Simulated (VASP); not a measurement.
# Rh: convergence, self-consistent run

Rh, Fm-3m (no. 225), 1 atom in the cell. LAK; PAW potentials Rh_pv (PBE set). VASP 6.6.1.

Wanted: energy within 0.2 meV/atom; Fermi level within 0.005 eV.

What the run is for: restart; Accuracy asked: tight.

POSCAR:
```
Rh
1.0
    0.0000000000      1.8978500000      1.8978500000
    1.8978500000      0.0000000000      1.8978500000
    1.8978500000      1.8978500000      0.0000000000
Rh
1
Direct
    0.0000000000      0.0000000000      0.0000000000
```

## How the run starts

| How the run starts | Energy less reference (meV/atom) | Fermi level (eV) | Time (s) |
|---|---|---|---|
| from scratch | 0.00 | 12.1625 | 64 |
| PBE orbitals (WAVECAR) | 0.00 | 12.1625 | 65 |
| PBE density (CHGCAR) | 0.00 | 12.1625 | 80 |
| loose PBE orbitals | 0.00 | 12.1625 | 53 |

Chosen: loose PBE orbitals; it saves 11.3 s, which is within the noise of a shared host, so from scratch would do as well.

## All choices together

| Input | Energy less reference (meV/atom) | Fermi level (eV) | Time (s) |
|---|---|---|---|
| chosen settings | 0.00 | 12.1625 | 53 |
| reference settings throughout | 0.00 | 12.1625 | 64 |

The tolerance is met.

## The input

INCAR.step1:
```
ISMEAR = 1 ; SIGMA = 0.1
LWAVE = T ; LCHARG = T
ISIF = 2 ; PREC = Accurate
LASPH = T ; LREAL = F
ALGO = Normal ; EDIFF = 0.001
NELM = 120 ; GGA_COMPAT = F
ENCUT = 440 ; GGA = PE
```

INCAR.step2:
```
METAGGA = LAK ; ISMEAR = 1
SIGMA = 0.1 ; LWAVE = F
LCHARG = F ; ISIF = 2
PREC = Accurate ; LASPH = T
LREAL = F ; ALGO = Normal
EDIFF = 1E-6 ; NELM = 120
GGA_COMPAT = F ; ENCUT = 440
LMIXTAU = T ; ISTART = 1
```

KPOINTS:
```
k-points
0
Gamma
  15 15 15
```

Commands (each step's output is kept before the next begins):
```
cat potpaw_PBE.64/Rh_pv/POTCAR > POTCAR
cp INCAR.step1 INCAR
mpirun -np 1 vasp_std > vasp.out
cp INCAR.step2 INCAR
mpirun -np 1 vasp_std > vasp.out
```

The chosen input took VASP 6.6.1 53 s on 1 core (Intel Xeon Platinum 8259CL @ 2.50GHz (Skylake/Cascade Lake)), a shared host.
